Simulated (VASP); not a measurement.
## TaRh3 under changes of volume

One of the cells (14.666 Å³/atom); the others are scaled copies at fixed shape and fractional positions:

```
CELL_PARAMETERS angstrom
3.88556 0.00000 0.00000
0.00000 3.88556 0.00000
0.00000 0.00000 3.88556
ATOMIC_POSITIONS crystal
Ta 0.00000 0.00000 0.00000
Rh 0.50000 0.50000 0.00000
Rh 0.50000 0.00000 0.50000
Rh 0.00000 0.50000 0.50000
```

- Program: VASP 6.6.1
- Functional: PBEsol
- Potentials or basis: VASP PAW PBE potentials, release 64 (Ta_pv, Rh_pv)
- Cutoff: 520 eV
- k mesh: 7 × 7 × 7
- Occupations: fermi-dirac, width 0.05 eV
- Spin: no spin polarisation

```tsv
volume (Å³/atom)	energy over the lowest point (meV/atom)	pressure (GPa)
13.515	35.09	17.0
13.803	11.21	9.6
14.091	0.00	2.9
14.666	?	?
14.953	29.22	-12.9
15.241	56.15	-17.1
```

Q: What does the run at 14.666 Å³/atom give?

A: Energy over the lowest point 10.19 meV/atom; pressure -8.3 GPa.

Worked out: A Birch-Murnaghan fit of order 3 (a polynomial in V^(-2/3)) to the other rows has its minimum at 14.23 Å³/atom with B0 = V·E''(V) = 293 GPa and B' = 4.9. It gives 10.25 meV/atom at 14.666 Å³/atom, against the run's 10.19, and -dE/dV = -8.2 GPa, against -8.3.

Energies are extrapolated to zero smearing.

Caveats: the PAW data sets were made with another functional, which shifts forces and pressure a little.

Run times: 6 timed runs behind this (PBEsol equation of state; inputs of 4 atoms) needed 14 to 17 s of wall time each (median 16 s), on one MPI rank of Intel Xeon 6975P-C (Granite Rapids). Launch command: `mpirun -np 1 vasp_std > vasp.out`. The hosts were shared, so the times are rough.
